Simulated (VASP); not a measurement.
Crystal: HfB.

```xyz
2
Lattice="0.0000 2.3100 2.3100 2.3100 0.0000 2.3100 2.3100 2.3100 0.0000" Properties=species:S:1:pos:R:3 pbc="T T T"
Hf    2.3100    2.3100    2.3100
B     0.0000    0.0000    0.0000
```

Base run:

| Item | Value |
| --- | --- |
| Program | VASP 6.6.1 |
| Functional | PBE |
| Potentials or basis | VASP PAW PBE potentials, release 64 (Hf_pv, B) |
| Cutoff | 520 eV |
| k mesh | 10 × 10 × 10 |
| Occupations | fermi-dirac, width 0.05 eV |
| Spin | no spin polarisation |

Its results: band gap on the k mesh none (metal or under the smearing width); pressure 30.5 GPa.

**Question.** The run is repeated on the same cell with these changes: functional from PBE to PBEsol. What comes out?

**Answer.** Band gap on the k mesh none (metal or under the smearing width); pressure 24.3 GPa.

PBEsol binds more tightly than PBE, so the same cell stands under less pressure.

Caveats: the pressure on the cell as given is tens of GPa (some runs); so large a pressure means that the cell lies far from this level's equilibrium, or that cutoff or potentials fall short (some runs); the potentials were made for another functional, which shifts forces and pressure (some runs).

Not every run made on this cell is shown here.

Wall-clock times with 2 atoms in the input: PBE single point, 6.1 s on one MPI rank of AMD EPYC 9R45 (Zen 5); PBEsol single point, 14 s on one MPI rank of Intel Xeon Platinum 8375C (Ice Lake). Launch command: `mpirun -np 1 vasp_std > vasp.out`. The times give a sense of scale, and aren't a controlled comparison. The hosts were shared with other jobs, which can slow a run.
